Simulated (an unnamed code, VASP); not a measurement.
# TaCo2: VASP beside the unnamed code, part 2 of 2

One calculation is typed for both programs; each brings its own data sets. How far apart do they land? The cell is taken from a series of runs on this material, whose earlier steps may have relaxed, scaled, displaced or heated it; both programs get it as it stands.

VASP 6.6.1 and the unnamed code.

So far: Set-up; the unnamed code: relaxation of cell and atoms, PBE.

## (3) VASP: relaxation of cell and atoms, PBE

Level of this step: PBE, spin-polarised from a ferromagnetic start; plane waves and PAW (Ta_pv, Co) (VASP).

The same cell, functional, mesh and smearing now go to VASP, with its own data sets.

Lines of VASP's logs that name or quote its potential files are left out.

INCAR reads:

```
SYSTEM = TaCo2
PREC = Accurate
ENCUT = 600
EDIFF = 1E-07
NELM = 200
ISMEAR = 0
SIGMA = 0.1
LREAL = .FALSE.
ALGO = Normal
GGA = PE
NBANDS = 39
ISPIN = 2
MAGMOM = -0.04 -0.04 0.35 0.35 0.35 0.35
LASPH = .TRUE.
LMAXMIX = 4
LORBIT = 11
LWAVE = .FALSE.
LCHARG = .FALSE.
ISIF = 3
IBRION = 2
NSW = 80
EDIFFG = -0.005
GGA_COMPAT = .FALSE.
NELMIN = 4
KPAR = 2
```

POSCAR reads:

```
TaCo2
1.0
    0.0000000000      3.3550000000      3.3550000000
    3.3550000000      0.0000000000      3.3550000000
    3.3550000000      3.3550000000      0.0000000000
Ta Co
2 4
Direct
    1.0000000000      1.0000000000      0.0000000000
    0.2500000000      0.2500000000      0.2500000000
    0.6250000000      0.6250000000      0.6250000000
    0.1250000000      0.6250000000      0.6250000000
    0.6250000000      0.6250000000      0.1250000000
    0.6250000000      0.1250000000      0.6250000000
```

KPOINTS reads:

```
Automatic mesh
0
Gamma
8 8 8
0 0 0
```

Potentials, in the order of the species: Ta_pv and Co (PBE family, release 64).

Launch:

```
> mpirun -np 2 vasp_std
```

Numbers of over 12 decimals in the logs are rounded to 6 here.

The program printed:

```text
[banner, memory and clock lines left out]
running    2 mpi-ranks, on    1 nodes
 distrk:  each k-point on    1 cores,    2 groups
 distr:  one band on    1 cores,    1 groups

 POSCAR found type information on POSCAR TaCo
 POSCAR found :  2 types and       6 ions
 LDA part: xc-table for (Slater+PW92), standard interpolation
 POSCAR, INCAR and KPOINTS ok, starting setup
 FFT: planning ... GRIDC
 FFT: planning ... GRID_SOFT
 FFT: planning ... GRID
 WAVECAR not read
 entering main loop
       N       E                     dE             d eps       ncg     rms          rms(c)
DAV:   1     0.537594988907E+03    0.53759E+03   -0.29312E+04  4524   0.204E+03
DAV:   2    -0.169241157193E+02   -0.55452E+03   -0.53622E+03  4524   0.472E+02
DAV:   3    -0.581065872004E+02   -0.41182E+02   -0.37587E+02  5196   0.148E+02
DAV:   4    -0.601302669790E+02   -0.20237E+01   -0.19947E+01  5757   0.289E+01
DAV:   5    -0.601996931967E+02   -0.69426E-01   -0.69284E-01  6167   0.516E+00    0.326E+01
DAV:   6    -0.747842763933E+02   -0.14585E+02   -0.10790E+02  5518   0.123E+02    0.385E+01
DAV:   7    -0.534994475965E+02    0.21285E+02   -0.77865E+01  5618   0.792E+01    0.108E+01
DAV:   8    -0.532314265056E+02    0.26802E+00   -0.40734E+00  6084   0.127E+01    0.355E+00
DAV:   9    -0.531287394372E+02    0.10269E+00   -0.33757E-01  6698   0.514E+00    0.112E+00
DAV:  10    -0.531215721097E+02    0.71673E-02   -0.27279E-02  5613   0.112E+00    0.756E-01
DAV:  11    -0.531188371905E+02    0.27349E-02   -0.10235E-02  6484   0.643E-01    0.324E-01
DAV:  12    -0.531186292824E+02    0.20791E-03   -0.94784E-04  5699   0.278E-01    0.137E-01
DAV:  13    -0.531186091077E+02    0.20175E-04   -0.13853E-04  6802   0.104E-01    0.497E-02
DAV:  14    -0.531185987945E+02    0.10313E-04   -0.64938E-05  5913   0.553E-02    0.178E-02
DAV:  15    -0.531186026557E+02   -0.38613E-05   -0.14340E-05  6520   0.213E-02    0.176E-02
DAV:  16    -0.531186035354E+02   -0.87962E-06   -0.28047E-06  6031   0.122E-02    0.134E-02
DAV:  17    -0.531186034169E+02    0.11843E-06   -0.86207E-06  6547   0.212E-02    0.313E-03
DAV:  18    -0.531186035233E+02   -0.10637E-06   -0.69846E-07  4128   0.463E-03    0.285E-03
DAV:  19    -0.531186035554E+02   -0.32079E-07   -0.70045E-08  2983   0.191E-03
   1 F= -.53118604E+02 E0= -.53097479E+02  d E =-.531186E+02  mag=     1.1228
 curvature:   0.00 expect dE= 0.000E+00 dE for cont linesearch  0.000E+00
 trial: gam= 0.00000 g(F)=  0.295E-49 g(S)=  0.678E-02 ort = 0.000E+00 (trialstep = 0.100E+01)
 search vector abs. value=  0.678E-02
 bond charge predicted
       N       E                     dE             d eps       ncg     rms          rms(c)
DAV:   1    -0.532442004053E+02   -0.12560E+00   -0.19279E+00  4930   0.147E+01    0.367E+00
DAV:   2    -0.542301922666E+02   -0.98599E+00   -0.56200E+00  6398   0.215E+01    0.986E+00
DAV:   3    -0.531107873078E+02    0.11194E+01   -0.27053E+00  6404   0.172E+01    0.730E-01
DAV:   4    -0.531190615862E+02   -0.82743E-02   -0.15345E-01  5032   0.202E+00    0.617E-01
DAV:   5    -0.531163793237E+02    0.26823E-02   -0.60879E-03  5834   0.574E-01    0.313E-01
DAV:   6    -0.531158187726E+02    0.56055E-03   -0.25643E-03  5630   0.288E-01    0.100E-01
DAV:   7    -0.531157897540E+02    0.29019E-04   -0.42770E-04  5668   0.146E-01    0.606E-02
DAV:   8    -0.531158219208E+02   -0.32167E-04   -0.89653E-05  6300   0.628E-02    0.402E-02
DAV:   9    -0.531158294310E+02   -0.75102E-05   -0.49440E-05  5843   0.559E-02    0.204E-02
DAV:  10    -0.531158373851E+02   -0.79540E-05   -0.33520E-05  6903   0.480E-02    0.880E-03
DAV:  11    -0.531158372996E+02    0.85454E-07   -0.33055E-06  5267   0.122E-02    0.531E-03
DAV:  12    -0.531158372814E+02    0.18190E-07   -0.69229E-07  5309   0.586E-03
   2 F= -.53115837E+02 E0= -.53094331E+02  d E =0.276627E-02  mag=     1.2049
 trial-energy change:    0.002766  1 .order    0.002650   -0.006776    0.012076
 step:   0.3510(harm=  0.3594)  dis= 0.00000  next Energy=   -53.119788 (dE=-0.118E-02)
 bond charge predicted
       N       E                     dE             d eps       ncg     rms          rms(c)
DAV:   1    -0.531733565198E+02   -0.57519E-01   -0.80759E-01  4930   0.942E+00    0.237E+00
DAV:   2    -0.535476241689E+02   -0.37427E+00   -0.16387E+00  6281   0.138E+01    0.625E+00
DAV:   3    -0.531197202667E+02    0.42790E+00   -0.11681E+00  6393   0.106E+01    0.482E-01
DAV:   4    -0.531209720463E+02   -0.12518E-02   -0.43004E-02  5193   0.112E+00    0.380E-01
DAV:   5    -0.531200340027E+02    0.93804E-03   -0.18061E-03  5902   0.328E-01    0.199E-01
DAV:   6    -0.531197720199E+02    0.26198E-03   -0.57874E-04  5945   0.137E-01    0.672E-02
DAV:   7    -0.531197679072E+02    0.41127E-05   -0.75097E-05  5569   0.645E-02    0.232E-02
DAV:   8    -0.531197732036E+02   -0.52963E-05   -0.19233E-05  6153   0.312E-02    0.177E-02
DAV:   9    -0.531197731631E+02    0.40507E-07   -0.54794E-06  6233   0.197E-02    0.711E-03
DAV:  10    -0.531197731434E+02    0.19645E-07   -0.24592E-06  6098   0.123E-02    0.420E-03
DAV:  11    -0.531197731440E+02   -0.58117E-09   -0.34665E-07  3804   0.393E-03
   3 F= -.53119773E+02 E0= -.53098525E+02  d E =-.116959E-02  mag=     1.1520
 curvature:  -0.18 expect dE=-0.779E-06 dE for cont linesearch -0.779E-06
 trial: gam=-0.02465 g(F)=  0.516E-48 g(S)=  0.433E-05 ort = 0.171E-03 (trialstep = 0.870E+00)
 search vector abs. value=  0.287E-08
 reached required accuracy - stopping structural energy minimisation
```

Parts of OUTCAR (step 3):

```text
ion  position               nearest neighbor table
   1  0.000  0.000  0.000-   3 2.78   5 2.78   6 2.78   3 2.78   4 2.78   5 2.78   3 2.78   4 2.78
                             6 2.78   4 2.78   5 2.78   6 2.78   2 2.91   2 2.91   2 2.91   2 2.91
   2  0.250  0.250  0.250-   4 2.78   5 2.78   6 2.78   3 2.78   4 2.78   6 2.78   3 2.78   4 2.78
                             5 2.78   3 2.78   5 2.78   6 2.78   1 2.91   1 2.91   1 2.91   1 2.91
   3  0.625  0.625  0.625-   4 2.37   5 2.37   6 2.37   5 2.37   6 2.37   4 2.37   1 2.78   2 2.78
                             1 2.78   2 2.78   1 2.78   2 2.78
   4  0.125  0.625  0.625-   3 2.37   5 2.37   6 2.37   3 2.37   5 2.37   6 2.37   2 2.78   1 2.78
                             1 2.78   2 2.78   2 2.78   1 2.78
   5  0.625  0.625  0.125-   3 2.37   3 2.37   4 2.37   6 2.37   6 2.37   4 2.37   1 2.78   2 2.78
                             1 2.78   2 2.78   1 2.78   2 2.78
   6  0.625  0.125  0.625-   3 2.37   5 2.37   3 2.37   4 2.37   5 2.37   4 2.37   2 2.78   1 2.78
                             2 2.78   2 2.78   1 2.78   1 2.78

  LATTYP: Found a face centered cubic cell.
 ALAT       =     6.7100000000

 Subroutine GETGRP returns: Found 48 space group operations
 (whereof 24 operations were pure point group operations)

The static configuration has the point symmetry T_d .
 The point group associated with its full space group is O_h .

 Found     29 irreducible k-points:

   k-points           NKPTS =     29   k-points in BZ     NKDIM =     29   number of bands    NBANDS=     39

   dimension x,y,z NGX =    40 NGY =   40 NGZ =   40
   dimension x,y,z NGXF=    80 NGYF=   80 NGZF=   80

   ENCUT  =  600.0 eV  44.10 Ry    6.64 a.u.   9.48  9.48  9.48*2*pi/ulx,y,z

   NELECT =      58.0000    total number of electrons

 k-points in reciprocal lattice and weights: Automatic mesh
   0.00000000  0.00000000  0.00000000       0.002
   0.12500000  0.00000000  0.00000000       0.016
   0.25000000  0.00000000  0.00000000       0.016
   0.37500000  0.00000000  0.00000000       0.016
   0.50000000  0.00000000  0.00000000       0.008
   0.12500000  0.12500000  0.00000000       0.012
   0.25000000  0.12500000  0.00000000       0.047
   0.37500000  0.12500000  0.00000000       0.047
   0.50000000  0.12500000  0.00000000       0.047
[...]
-0.37500000  0.50000000  0.12500000       0.023
  -0.25000000  0.50000000  0.25000000       0.012

 average (electrostatic) potential at core
       1 -34.0523       2 -34.0523       3 -79.6521       4 -79.6521       5 -79.6521
       6 -79.6521

 E-fermi :   8.8641

 spin component 1
 k-point     1 :       0.0000    0.0000    0.0000
  band No.  band energies     occupation
    ...
     25       7.9513      1.00000
     26       7.9513      1.00000
     27       8.0350      1.00000
     28       8.0350      1.00000
     29       8.0350      1.00000
     30       9.3955      0.00000
     31       9.3955      0.00000
     32       9.3955      0.00000
     33       9.7494      0.00000
     34       9.7494      0.00000
    ...

 k-point     2 :       0.1250    0.0000    0.0000
  band No.  band energies     occupation
    ...
     25       7.9962      1.00000
     26       7.9962      1.00000
     27       8.0259      1.00000
     28       8.2029      1.00000
     29       8.2029      1.00000
     30       8.8684      0.47594
     31       9.3954      0.00000
     32       9.4039      0.00000
     33       9.4039      0.00000
     34       9.7186      0.00000
    ...

 k-point     3 :       0.2500    0.0000    0.0000
  band No.  band energies     occupation
    ...
     26       8.0502      1.00000
     27       8.0502      1.00000
     28       8.3864      1.00000
     29       8.5375      1.00000
     30       8.5375      1.00000
     31       9.1883      0.00000
     32       9.1883      0.00000
     33       9.3954      0.00000
     34       9.8311      0.00000
     35       9.8311      0.00000
    ...

 k-point     4 :       0.3750    0.0000    0.0000
  band No.  band energies     occupation
    ...
     26       8.1395      1.00000
     27       8.1395      1.00000
     28       8.7724      0.90261
     29       8.7996      0.81939
     30       8.7996      0.81939
     31       9.0273      0.01053
     32       9.0273      0.01053
     33       9.3953      0.00000
     34       9.9513      0.00000
     35       9.9513      0.00000
    ...

 k-point     5 :       0.5000    0.0000    0.0000
  band No.  band energies     occupation
    ...
     25       7.9735      1.00000
     26       8.2396      1.00000
     27       8.2396      1.00000
     28       8.5836      0.99996
     29       8.5836      0.99996
     30       9.2574      0.00000
     31       9.2574      0.00000
     32       9.3953      0.00000
     33       9.4025      0.00000
     34       9.9668      0.00000
    ...

 k-point     6 :       0.1250    0.1250    0.0000
  band No.  band energies     occupation
    ...
     26       8.0445      1.00000
     27       8.1843      1.00000
     28       8.2093      1.00000
     29       8.2093      1.00000
     30       8.7087      0.98601
     31       9.3672      0.00000
     32       9.4031      0.00000
     33       9.4031      0.00000
     34       9.7965      0.00000
     35       9.7965      0.00000
    ...

  Total        0.0134039      0.0134039      0.0134039      0.0000000     -0.0000000      0.0000000
  in kB        0.2830649      0.2830649      0.2830649      0.0000000     -0.0000000      0.0000000
  external PRESSURE =       0.2830649 kB  Pullay stress =       0.0000000 kB

  energy-cutoff  :      600.00
  volume of cell :       75.87
      direct lattice vectors                 reciprocal lattice vectors
     0.000000000  3.360018621  3.360018621    -0.148808699  0.148808699  0.148808699
     3.360018621  0.000000000  3.360018621     0.148808699 -0.148808699  0.148808699
     3.360018621  3.360018621  0.000000000     0.148808699  0.148808699 -0.148808699

 POSITION                                       TOTAL-FORCE (eV/Angst)
 -----------------------------------------------------------------------------------
      0.00000      0.00000      0.00000         0.000000      0.000000      0.000000
      1.68001      1.68001      1.68001        -0.000000     -0.000000     -0.000000
      4.20002      4.20002      4.20002        -0.000000      0.000000     -0.000000
      4.20002      2.52001      2.52001        -0.000000      0.000000     -0.000000
      2.52001      2.52001      4.20002        -0.000000      0.000000     -0.000000
      2.52001      4.20002      2.52001        -0.000000      0.000000     -0.000000
 -----------------------------------------------------------------------------------
    total drift:                                0.000000      0.000000      0.000000

  FREE ENERGIE OF THE ION-ELECTRON SYSTEM (eV)
  ---------------------------------------------------
  free  energy   TOTEN  =       -53.1197731440 eV

  energy  without entropy=      -53.0772760195  energy(sigma->0) =      -53.09852458

 reached required accuracy - stopping structural energy minimisation

 total charge
# of ion       s       p       d       tot
------------------------------------------
    1        0.371   6.191   2.244   8.806
    2        0.371   6.191   2.244   8.806
    3        0.527   0.605   7.320   8.452
    4        0.527   0.605   7.320   8.452
    5        0.527   0.605   7.320   8.452
    6        0.527   0.605   7.320   8.452
--------------------------------------------------
tot          2.850  14.802  33.768  51.420

 magnetization (x)
# of ion       s       p       d       tot
------------------------------------------
    1        0.003  -0.005  -0.042  -0.043
    2        0.003  -0.005  -0.042  -0.043
    3       -0.000   0.003   0.313   0.315
    4       -0.000   0.003   0.313   0.315
    5       -0.000   0.003   0.313   0.315
    6       -0.000   0.003   0.313   0.315
--------------------------------------------------
tot          0.005   0.002   1.167   1.174

[... 6 further parts left out ...]
```

## (4) Comparison

Known differences besides the potentials themselves: VASP starts from the moments at which the unnamed code ended; the data sets hold 94 valence electrons in the unnamed code (on its default PAW (the set named soft_2) files) and 58 in VASP; the cutoff is 420 eV in the unnamed code and 600 eV in VASP; the unnamed code adds a Pulay correction to the stress that steers its cell, VASP none; site moments are counted in spheres of each program's own size. Total energies have different zeros and are not compared.

Compared:

```
                                         quantity  unnamed  VASP  difference
                                      volume (Å³)   76.04  75.87     +0.22 %
edge a after relaxation, in the typed setting (Å)   4.755  4.752     +0.07 %
                                total moment (μB)    1.28   1.15       +0.13
                               moment on Co4 (μB)    0.35   0.32       +0.04
                               moment on Co3 (μB)    0.35   0.32       +0.04
                               moment on Co6 (μB)    0.35   0.32       +0.04
                               moment on Co5 (μB)    0.35   0.32       +0.04
```

## (5) Summary of results

```
difference in volume (relaxation of cell and atoms, PBE) : 0.22 %
```

What this shows: The difference in volume is 0.22 % (relaxation of cell and atoms, PBE), within the 1.2 % picked in this series as the mark of a large difference, as far as the stopping tolerances let one tell. The data sets hold unlike numbers of valence electrons (94 in the unnamed code and 58 in VASP), so part of the differences may come from the potentials. Such differences can come from data sets, numerical settings and the points named under the comparisons, not from the functional's error against experiment.

[Lines on the potential files, build, host, timing and source positions are cut from VASP's logs without a mark.]

[Logs are printed without paths, hosts, clocks, repeated set-up lines and the standing remarks that a program may print on its own settings, such as how far it seeks lower states.]

[Hosts, paths, dates, database ids (printed as entryN), source tags and the programs' standing remarks are cut or masked in the printed files.]

[VASP runs that did not converge can be left out without a line of their own.]
